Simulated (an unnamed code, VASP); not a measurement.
# AlRu: VASP beside the unnamed code

Wanted: the spread between two codes on one cell, functional and k mesh. The cell is taken from a series of runs on this material, whose earlier steps may have relaxed, scaled, displaced or heated it; both programs get it as it stands.

Calculated with the unnamed code; plane waves, with VASP 6.6.1 beside it; PBEsol.

### 1. The structure

The structure is trigonal, space group R-3m (No. 166). The conventional cell has a = 4.167 Å, b = 4.167 Å, c = 5.190 Å, α = 90.00°, β = 90.00°, γ = 120.00°. Nearest to Al lie 8 Ru at 2.56 to 2.59 Å. Nearest to Ru lie 8 Al at 2.56 to 2.59 Å. Farther neighbours are not listed.

### 2. VASP: zone-centre phonons, PBEsol

Second derivatives magnify differences that forces hide, and they need a tight electronic threshold.

Lines of VASP's logs that name or quote its potential files are left out.

File INCAR:

```
SYSTEM = AlRu
PREC = Accurate
ENCUT = 500
EDIFF = 1E-08
NELM = 120
ISMEAR = 1
SIGMA = 0.2
LREAL = .FALSE.
ALGO = Normal
GGA = PS
NBANDS = 14
LASPH = .TRUE.
LORBIT = 11
LWAVE = .FALSE.
LCHARG = .FALSE.
ISIF = 2
IBRION = 8
GGA_COMPAT = .FALSE.
KPAR = 2
```

File POSCAR:

```
AlRu
1.0
    2.9629308781      0.0166844948      0.0166844948
    0.0166844948      2.9629308781      0.0166844948
    0.0166844948      0.0166844948      2.9629308781
Al Ru
1 1
Direct
    0.0000000000      0.0000000000      0.0000000000
    0.5000000000      0.5000000000      0.5000000000
```

File KPOINTS:

```
Automatic mesh
0
Gamma
16 16 16
0 0 0
```

Potentials, in the order of the species: Al and Ru_pv (PBE family, release 64).

Started as:

```sh
> mpirun -np 2 vasp_std
```

Numbers of over 12 decimals in the logs are rounded to 6 here.

Log:

```text
[banner, memory and clock lines left out]
running    2 mpi-ranks, on    1 nodes
 distrk:  each k-point on    1 cores,    2 groups
 distr:  one band on    1 cores,    1 groups

 POSCAR found type information on POSCAR AlRu
 POSCAR found :  2 types and       2 ions
|                                                                             |
|               ----> ADVICE to this user running VASP <----                  |
|                                                                             |
|     You enforced a specific xc type in the INCAR file but a different       |
|     [... a line on the potential file left out ...]
|     I HOPE YOU KNOW WHAT YOU ARE DOING!                                     |
|                                                                             |

 LDA part: xc-table for (Slater+PW92), standard interpolation
 POSCAR, INCAR and KPOINTS ok, starting setup
 FFT: planning ... GRIDC
 FFT: planning ... GRID_SOFT
 FFT: planning ... GRID
 WAVECAR not read
 entering main loop
       N       E                     dE             d eps       ncg     rms          rms(c)
DAV:   1     0.110595547160E+03    0.11060E+03   -0.92035E+03 12076   0.110E+03
DAV:   2    -0.144423412447E+02   -0.12504E+03   -0.11949E+03 12858   0.314E+02
DAV:   3    -0.162950515556E+02   -0.18527E+01   -0.18402E+01 14226   0.404E+01
DAV:   4    -0.163101207182E+02   -0.15069E-01   -0.15067E-01 14832   0.368E+00
DAV:   5    -0.163103773929E+02   -0.25667E-03   -0.25667E-03 14944   0.419E-01    0.140E+01
DAV:   6    -0.156045351965E+02    0.70584E+00   -0.30223E+00 12078   0.200E+01    0.246E+00
DAV:   7    -0.155288215896E+02    0.75714E-01   -0.22880E-01 12552   0.568E+00    0.223E+00
DAV:   8    -0.155100561980E+02    0.18765E-01   -0.20920E-02 15030   0.117E+00    0.216E-01
DAV:   9    -0.155098445923E+02    0.21161E-03   -0.71168E-04 14342   0.178E-01    0.145E-01
DAV:  10    -0.155098354206E+02    0.91717E-05   -0.34532E-05 14988   0.683E-02    0.179E-02
DAV:  11    -0.155098334563E+02    0.19643E-05   -0.46744E-06 15030   0.263E-02    0.715E-03
DAV:  12    -0.155098331226E+02    0.33364E-06   -0.10070E-07 14762   0.342E-03    0.924E-04
DAV:  13    -0.155098330700E+02    0.52585E-07   -0.41178E-09 11120   0.746E-04    0.373E-04
DAV:  14    -0.155098330534E+02    0.16667E-07   -0.52950E-10 10770   0.209E-04    0.358E-05
DAV:  15    -0.155098330549E+02   -0.15391E-08   -0.13980E-10  9930   0.114E-04
   1 F= -.15509833E+02 E0= -.15509425E+02  d E =-.122520E-02
 Linear response reoptimize wavefunctions to high precision
DAV:   1    -0.155098330542E+02    0.75602E-09   -0.42482E-11 11130   0.639E-05
DAV:   2    -0.155098330542E+02   -0.68212E-11   -0.11508E-11  8724   0.239E-05
 Linear response DOF=           2
 Linear response progress:
  Degree of freedom:   1/  2
       N       E                     dE             d eps       ncg     rms          rms(c)
RMM:   1    -0.665272758615E-02   -0.66527E-02    0.42754E-03 57558   0.113E+00
RMM:   2    -0.617125765212E-02    0.48147E-03   -0.44091E-04 46490   0.153E-01    0.617E-02
RMM:   3    -0.612088922574E-02    0.50368E-04   -0.16754E-04 45380   0.803E-02    0.295E-02
RMM:   4    -0.619264433251E-02   -0.71755E-04   -0.84845E-05 48721   0.539E-02    0.724E-03
RMM:   5    -0.619851566761E-02   -0.58713E-05   -0.25956E-06 47081   0.152E-02    0.187E-03
RMM:   6    -0.620170439043E-02   -0.31887E-05   -0.20356E-07 53343   0.398E-03    0.847E-04
RMM:   7    -0.620055371118E-02    0.11507E-05   -0.20435E-08 50089   0.114E-03    0.122E-04
RMM:   8    -0.620082785846E-02   -0.27415E-06   -0.30409E-09 52989   0.313E-04    0.789E-05
RMM:   9    -0.620093140482E-02   -0.10355E-06   -0.23669E-10 56105   0.956E-05    0.336E-05
RMM:  10    -0.620093674062E-02   -0.53358E-08   -0.66942E-10 56352   0.278E-05    0.271E-06
 first order change of Fermi-energy  -0.18846E-03
 force on displaced ion       1 direction 1 :  -8.620   0.397   0.397
 Linear response progress:
  Degree of freedom:   2/  2
       N       E                     dE             d eps       ncg     rms          rms(c)
RMM:   1    -0.541430888747E+00   -0.54143E+00    0.37217E+00 31756   0.644E+01
RMM:   2    -0.650441629204E+00   -0.10901E+00   -0.11824E-01 45517   0.308E+00    0.163E-01
RMM:   3    -0.650472687295E+00   -0.31058E-04   -0.20992E-03 54234   0.364E-01    0.918E-02
RMM:   4    -0.649831461658E+00    0.64123E-03   -0.23541E-04 54774   0.147E-01    0.225E-02
RMM:   5    -0.649746571500E+00    0.84890E-04   -0.19188E-05 58372   0.375E-02    0.990E-03
RMM:   6    -0.649685503990E+00    0.61068E-04   -0.21705E-06 60001   0.118E-02    0.122E-03
RMM:   7    -0.649683215276E+00    0.22887E-05   -0.36520E-07 59465   0.296E-03    0.439E-04
RMM:   8    -0.649684304025E+00   -0.10887E-05   -0.30606E-07 60580   0.133E-03    0.110E-04
RMM:   9    -0.649685186023E+00   -0.88200E-06   -0.22961E-07 66054   0.501E-04    0.656E-05
RMM:  10    -0.649686353023E+00   -0.11670E-05   -0.12134E-07 63601   0.283E-04    0.148E-05
RMM:  11    -0.649686183348E+00    0.16967E-06   -0.87137E-08 63715   0.182E-04    0.662E-06
RMM:  12    -0.649686158572E+00    0.24777E-07   -0.48684E-08 62816   0.126E-04    0.114E-06
RMM:  13    -0.649686152967E+00    0.56046E-08   -0.35447E-08 66188   0.928E-05    0.783E-07
 first order change of Fermi-energy  -0.43314E-03
 force on displaced ion       2 direction 1 :  -8.614   0.396   0.396
 Linear response finished
```

Hardware: 2 MPI ranks of AMD EPYC 7R43 (Zen 3), shared host.

From OUTCAR (step 2):

```text
ion  position               nearest neighbor table
   1  0.000  0.000  0.000-   2 2.56   2 2.56   2 2.56   2 2.56   2 2.56   2 2.56   2 2.59   2 2.59

  LATTYP: Found a trigonal (rhomboedric) cell.
 ALAT       =     2.9630248283
 COS(alpha) =     0.0112931488

 Subroutine GETGRP returns: Found 12 space group operations
 (whereof 12 operations were pure point group operations)

The static configuration has the point symmetry D_3d.

 Found    417 irreducible k-points:

   k-points           NKPTS =    417   k-points in BZ     NKDIM =    417   number of bands    NBANDS=     14

   dimension x,y,z NGX =    24 NGY =   24 NGZ =   24
   dimension x,y,z NGXF=    48 NGYF=   48 NGZF=   48

   ENCUT  =  500.0 eV  36.75 Ry    6.06 a.u.   5.40  5.40  5.40*2*pi/ulx,y,z

   NELECT =      17.0000    total number of electrons

 k-points in reciprocal lattice and weights: Automatic mesh
   0.00000000  0.00000000  0.00000000       0.000
   0.06250000  0.00000000  0.00000000       0.001
   0.12500000  0.00000000  0.00000000       0.001
   0.18750000 -0.00000000 -0.00000000       0.001
   0.25000000  0.00000000  0.00000000       0.001
   0.31250000  0.00000000  0.00000000       0.001
   0.37500000 -0.00000000 -0.00000000       0.001
   0.43750000 -0.00000000 -0.00000000       0.001
   0.50000000  0.00000000  0.00000000       0.001
[...]
-0.43750000  0.50000000  0.43750000       0.001
   0.50000000  0.50000000  0.50000000       0.000

 average (electrostatic) potential at core
       1 -67.8178       2 -67.6155

  Total        0.5180509      0.5180509      0.5180509     -0.2496754     -0.2496754     -0.2496754
  in kB       31.9124132     31.9124132     31.9124132    -15.3802317    -15.3802317    -15.3802317
  external PRESSURE =      31.9124132 kB  Pullay stress =       0.0000000 kB

  energy-cutoff  :      500.00
  volume of cell :       26.01
      direct lattice vectors                 reciprocal lattice vectors
     2.962930878  0.016684495  0.016684495     0.337524940 -0.001889987 -0.001889987
     0.016684495  2.962930878  0.016684495    -0.001889987  0.337524940 -0.001889987
     0.016684495  0.016684495  2.962930878    -0.001889987 -0.001889987  0.337524940

 POSITION                                       TOTAL-FORCE (eV/Angst)
 -----------------------------------------------------------------------------------
      0.00000      0.00000      0.00000        -0.000000     -0.000000      0.000000
      1.49815      1.49815      1.49815         0.000000      0.000000      0.000000
 -----------------------------------------------------------------------------------
    total drift:                                0.000000     -0.000000     -0.000000

 Eigenvectors and eigenvalues of the dynamical matrix
 ----------------------------------------------------

   1 f  =   10.171719 THz    63.910798 2PiTHz  339.292036 cm-1    42.066832 meV
             X         Y         Z           dx          dy          dz
      0.000000  0.000000  0.000000    -0.557049    0.680994   -0.123945
      1.498150  1.498150  1.498150     0.287707   -0.351723    0.064016

   2 f  =   10.171719 THz    63.910798 2PiTHz  339.292036 cm-1    42.066832 meV
             X         Y         Z           dx          dy          dz
      0.000000  0.000000  0.000000    -0.464732   -0.250052    0.714784
      1.498150  1.498150  1.498150     0.240027    0.129148   -0.369175

   3 f  =    9.476612 THz    59.543310 2PiTHz  316.105753 cm-1    39.192101 meV
             X         Y         Z           dx          dy          dz
      0.000000  0.000000  0.000000     0.512966    0.512966    0.512966
      1.498150  1.498150  1.498150    -0.264951   -0.264951   -0.264951

   4 f/i=    0.001251 THz     0.007863 2PiTHz    0.041743 cm-1     0.005175 meV
             X         Y         Z           dx          dy          dz
      0.000000  0.000000  0.000000     0.264951    0.264951    0.264951
      1.498150  1.498150  1.498150     0.512966    0.512966    0.512966

   5 f/i=    0.001533 THz     0.009631 2PiTHz    0.051130 cm-1     0.006339 meV
             X         Y         Z           dx          dy          dz
      0.000000  0.000000  0.000000    -0.338838    0.307920    0.030918
      1.498150  1.498150  1.498150    -0.656047    0.596185    0.059862

   6 f/i=    0.001533 THz     0.009631 2PiTHz    0.051130 cm-1     0.006339 meV
             X         Y         Z           dx          dy          dz
      0.000000  0.000000  0.000000     0.159928    0.213479   -0.373406
      1.498150  1.498150  1.498150     0.309646    0.413330   -0.722977

 ELASTIC MODULI CONTR FROM IONIC RELAXATION (kBar)
 Direction    XX          YY          ZZ          XY          YZ          ZX
 --------------------------------------------------------------------------------
 XX           0.0000      0.0000      0.0000      0.0000      0.0000      0.0000
 YY           0.0000      0.0000      0.0000      0.0000      0.0000      0.0000
 ZZ           0.0000      0.0000      0.0000      0.0000      0.0000      0.0000
 XY           0.0000      0.0000      0.0000      0.0000      0.0000      0.0000
 YZ           0.0000      0.0000      0.0000      0.0000      0.0000      0.0000
 ZX           0.0000      0.0000      0.0000      0.0000      0.0000      0.0000
 --------------------------------------------------------------------------------
```

This run has no spin polarisation. Its electron count is odd, so without a moment it is a metal by construction.

### 3. The unnamed code: zone-centre phonons, PBEsol

The unnamed code runs on its PAW soft_1 files.

The same cell, functional, mesh and smearing now go to the unnamed code, which takes its cutoff from its data sets.

File input.yaml:

```yaml
crystal:
  lattice:
    - [2.9629308781, 0.0166844948, 0.0166844948]
    - [0.0166844948, 2.9629308781, 0.0166844948]
    - [0.0166844948, 0.0166844948, 2.9629308781]
  atoms:
    - { symbol: Al, position: [0.0, 0.0, 0.0] }
    - { symbol: Ru, position: [0.5, 0.5, 0.5] }
kpoints:
  mp_grid: { grid: [16, 16, 16] }
hamiltonian:
  xc: pbesol
  pseudopotentials: { kind: paw, paw: { folder: soft_1 }, xc_functional: pbe }
scf:
  occupations: { method: methfessel_paxton, width: 0.2 }
output:
  eigenvalues: true
phonons:
  method: dfpt
```

Started as:

```sh
> dft run input.yaml --threads 4 --pin off --max-ram 10240MiB --backend cpu --events-out ev --progress --plain --runs-dir out
```

Log:

```text
Engine: dft, aarch64-unknown-linux-gnu
Pseudopotentials: kind: paw
Pseudopotential: Al, paw, valence charge 3, recommended cutoff 420 eV (normal), soft_1/Al.paw
Pseudopotential: Ru, paw, valence charge 16, recommended cutoff 420 eV (normal), soft_1/Ru.paw
Functional definition: PBEsol
  exchange = pbesol_x
  correlation = pbesol_c
Crystal: 2 atoms, lattice volume = 26.009 Å³
Basis set: ecut = 420 eV, 485 PW (Γ), exchange–correlation on 40×40×40 points (8 copies of the dense FFT grid, shifted against one another)
Bands: 14, of which v1, the nominal top of the filled ones, is band 10 counted from 1 (9 counted from 0)
Symmetry: 12 space group operations
k-points: 1098 of 4096 (irreducible under 2 space group operations, time reversal used)
Non-local potential: Al, projectors of the file, l = 0: 2, l = 1: 2, l = 2: 1
Non-local potential: Ru, projectors of the file, l = 0: 3, l = 1: 2, l = 2: 2, l = 3: 1
PAW form: soft (Blöchl's): semilocal exchange-correlation on the pseudo side does not see the compensation charge
PAW frozen core: Al, regenerated for the run's functional, and the local potential with it (the file was generated under x = pbe(κ = 0.804, μ = 0.219515), c = pbe(β = 0.066725))
PAW frozen core: Ru, regenerated for the run's functional, and the local potential with it (the file was generated under x = pbe(κ = 0.804, μ = 0.219515), c = pbe(β = 0.066725))
PAW one-centre angular grid: Al, 110 points (default); XC on 64 Gauss nodes
PAW one-centre angular grid: Ru, 590 points (default); XC on 64 Gauss nodes
Initial density: superposition of atomic densities (chi_scale 0.1, normalization cell, long waves kept (reshape's long-wave potential 0.00 eV rms))
Initial wavefunctions: pseudopotential atomic-orbital guess
Functional: x = pbesol(κ = 0.804, μ = 0.123457), c = pbesol(β = 0.046)
SCF iter   1: F=—  HF=-6343.372910 eV  |F-HF|=—  |Δ(HF+E_count)|=         —  Δρ=1.17e-1  dr2=4.20e0  ethr=3.10e-3  ⟨swp⟩=4.9  Hψ=74075  notcnv=0
preconditioner: auto → none  [metal: Δε(μ)=0.006 eV  Ē_g=9.003 eV  σ=0.200 eV  W_gap=0.03  n_scr=6 (ndim 8)  ℏωp=24.1 eV  f_vac=0.000  D(μ)=1.38/eV (n_scr^D=18)  sad-step TF]
SCF iter   2: F=—  HF=-6342.709787 eV  |F-HF|=—  |Δ(HF+E_count)|=   6.63e-1  S|Δr|=    0.00e0  Δρ=6.97e-2  dr2=1.55e0  ethr=3.10e-3  ⟨swp⟩=3.0  Hψ=35243  notcnv=0  defer=69
SCF iter   3: F=—  HF=-6342.342520 eV  |F-HF|=—  |Δ(HF+E_count)|=   3.67e-1  S|Δr|=    0.00e0  Δρ=3.83e-3  dr2=3.50e-3  ethr=3.10e-3  ⟨swp⟩=2.1  Hψ=25919  notcnv=0  defer=69
SCF iter   4: F=—  HF=-6342.342072 eV  |F-HF|=—  |Δ(HF+E_count)|=   4.49e-4  S|Δr|=    0.00e0  Δρ=4.54e-4  dr2=1.09e-5  ethr=1.84e-5  ⟨swp⟩=1.7  Hψ=26626  notcnv=0  defer=69
SCF iter   5: F=—  HF=-6342.342083 eV  |F-HF|=—  |Δ(HF+E_count)|=   1.12e-5  S|Δr|=    0.00e0  Δρ=1.27e-4  dr2=3.06e-6  ethr=5.74e-8  ⟨swp⟩=2.0  Hψ=25806  notcnv=0  defer=69
SCF iter   6: F=—  HF=-6342.342082 eV  |F-HF|=—  |Δ(HF+E_count)|=   9.32e-7  S|Δr|=    0.00e0  Δρ=1.67e-5  dr2=3.18e-8  ethr=1.61e-8  ⟨swp⟩=2.8  Hψ=25126  notcnv=0  defer=69
SCF iter   7: F=—  HF=-6342.342080 eV  |F-HF|=—  |Δ(HF+E_count)|=   2.15e-6  S|Δr|=    0.00e0  Δρ=3.60e-6  dr2=2.63e-9  ethr=1.67e-10  ⟨swp⟩=2.5  Hψ=26169  notcnv=0  defer=69
SCF iter   8: F=—  HF=-6342.342080 eV  |F-HF|=—  |Δ(HF+E_count)|=  8.13e-10  S|Δr|=    0.00e0  Δρ=2.57e-7  dr2=1.79e-11  ethr=1.38e-11  ⟨swp⟩=2.8  Hψ=24554  notcnv=0  defer=69
SCF iter   9: F=-6342.342080 eV  HF=-6342.342080 eV  |F-HF|=9.09e-13  |Δ(HF+E_count)|=  9.09e-13  S|Δr|=    0.00e0  Δρ=2.54e-8  dr2=1.86e-13  ethr=1.00e-12  ⟨swp⟩=5.4  Hψ=57808  notcnv=0
SCF 1 converged in 9 iterations: F = -6342.342080 eV  dr2 = 1.86e-13
  greatest PAW one-centre occupation: 1.000 electrons in one spin orbital (limit 2), on the Ru atom at site 1 (counted from 0), in its partial waves of l = 0
DFPT response loops at Γ: preconditioner auto → Kerker (q_TF=auto, 2.589 Å⁻¹) (partly filled bands, converged f_vac=0.000); β = 1.00, the filter's whole step (`scf.mixing.beta` (0.50) is not read by the response loops under this deck's `scf.mixing.preconditioner`; to damp them name `kerker` or `kerker_dos`, under which they read `scf.mixing.beta`, and type it under 1.00, their step now; both keys bind the ground state too); Broyden in place of MSR1
SCF converged after 9 iterations
Stability not checked: this state was not tested for a lower state beside it, because cold or Methfessel-Paxton smearing, or corrected tetrahedra, fill the levels in a way that the test cannot read (fill_not_monotonic; see scf.lower_state_search)
Free energy (F): -6342.342080 eV
Harris-Foulkes:  -6342.342080 eV  (|F-HF|=9.09e-13)
Internal energy: -6342.340861 eV  (E = F + TS)
E sigma→0 (E₀):  -6342.341775 eV
Entropy (-TS):   -0.001219 eV (-0.609 meV/atom)
Fermi energy:    16.463546 eV
--- Per-component energies (eV) ---
  E_band       = -114.121656
  E_kinetic    = 489.514889
  E_local      = -1784.780713  (includes V_loc(G=0)·N_el)
  E_nonlocal   = 427.633528
  E_hartree    = 646.735772
  E_xc         = -208.810528
  E_vxc        = -246.859757  (∫ρ·V_xc dr)
  E_paw        = -3898.724216  (= ΣΔE_a)
  E_vpaw       = -293.101825  (= ΣTr[D̂ρ^β])
  E_aug_tail   = 0.000655  (compensation charges beyond the density's cutoff)
  E_ewald      = -2014.182685
  E_core_change = 0.272436  (= ΣΔE_core)
  E_smearing   = -0.001219  (= −TS)
  E_closure    = -0.000000  (closes the sum)
  Σ components = -6342.342080   (vs F -6342.342080, Δ=0.00e0)
--- Band table (eV; the first three rows and the last of 1098) ---
  k-point 0: bands = [... 6 lower, 12.6966, 16.6195, 16.6195, 16.7007, 22.6503, 22.6503, 22.6735, 27.5787]
  k-point 1: bands = [... 6 lower, 12.7261, 16.5186, 16.5596, 16.6713, 22.2773, 22.8091, 22.8205, 27.3938]
  k-point 2: bands = [... 6 lower, 12.8039, 16.2528, 16.3097, 16.6882, 21.4185, 23.2477, 23.2486, 26.8999]
  k-point 1097: bands = [... 6 lower, 11.6748, 18.1467, 18.1467, 19.2095, 20.4517, 20.7101, 20.7101, 25.1381]
--- Phonons (Γ-DFPT): 2 representative perturbations + reference, on 1098 of 4096 k-points (Σ response iterations 6) ---
  k mesh reduced under 2 symmetry operations, with k and −k counted as one. Each operation leaves every solved perturbation unchanged. A smaller set is not used because it would not reduce the number of displacements times k-points to solve
  ASR residual: 3.975e-5 → 0.000e0 eV/Å²; symmetrization residual: 9.169e-7 eV/Å²
  ASR residual per site (eV/Å²): 1.07e-5 3.97e-5
  Γ frequencies (cm⁻¹): 0.00 0.00 0.00 314.55 337.54 337.54
  non-analytic LO–TO correction: not included (Born effective charges unavailable; polar crystals: no LO–TO splitting at Γ)
```

Elapsed: 23 s, on 4 threads of Arm Neoverse V1, shared host; peak memory 1.3 GiB.

### 4. Comparison

Known differences besides the potentials themselves: the data sets hold 19 valence electrons in the unnamed code (on its PAW soft_1 files) and 17 in VASP; the cutoff is 420 eV in the unnamed code and 500 eV in VASP; the unnamed code makes its cores anew for this functional, VASP keeps those of its PBE data sets. Total energies have different zeros and are not compared.

Both answers:

```csv
quantity,unnamed code,VASP,difference
optical mode 1 (cm⁻¹),314.6,316.1,-0.49 %
optical mode 2 to 3 (cm⁻¹),337.5,339.3,-0.52 %
```

Modes are paired by rising frequency, not by their patterns, so a pair may set unlike modes beside each other; they are those without the splitting of longitudinal modes.

### 5. Results

| Item | Value |
| --- | --- |
| r.m.s. difference of the optical zone-centre modes, each program's sorted by frequency (zone-centre phonons, PBEsol) | 1.7 cm⁻¹ |
| difference in optical mode 2 to 3 (zone-centre phonons, PBEsol) | -0.5 % |

In words: The r.m.s. difference of the optical zone-centre modes, each program's sorted by frequency is 1.7 cm⁻¹ (zone-centre phonons, PBEsol). The data sets hold unlike numbers of valence electrons (19 in the unnamed code and 17 in VASP), so part of the differences may come from the potentials. Among the rows given in per cent, the largest difference of the zone-centre phonons, PBEsol pair is in optical mode 2 to 3, -0.5 %. Such differences can come from data sets, numerical settings and the points named under the comparisons, not from the functional's error against experiment.

[Lines on the potential files, build, host, timing and source positions are cut from VASP's logs without a mark.]

[Logs are printed without paths, hosts, clocks, repeated set-up lines and the standing remarks that a program may print on its own settings, such as how far it seeks lower states.]

[Hosts, paths, dates, database ids (printed as entryN), source tags and the programs' standing remarks are cut or masked in the printed files.]

[VASP runs that did not converge can be left out without a line of their own.]
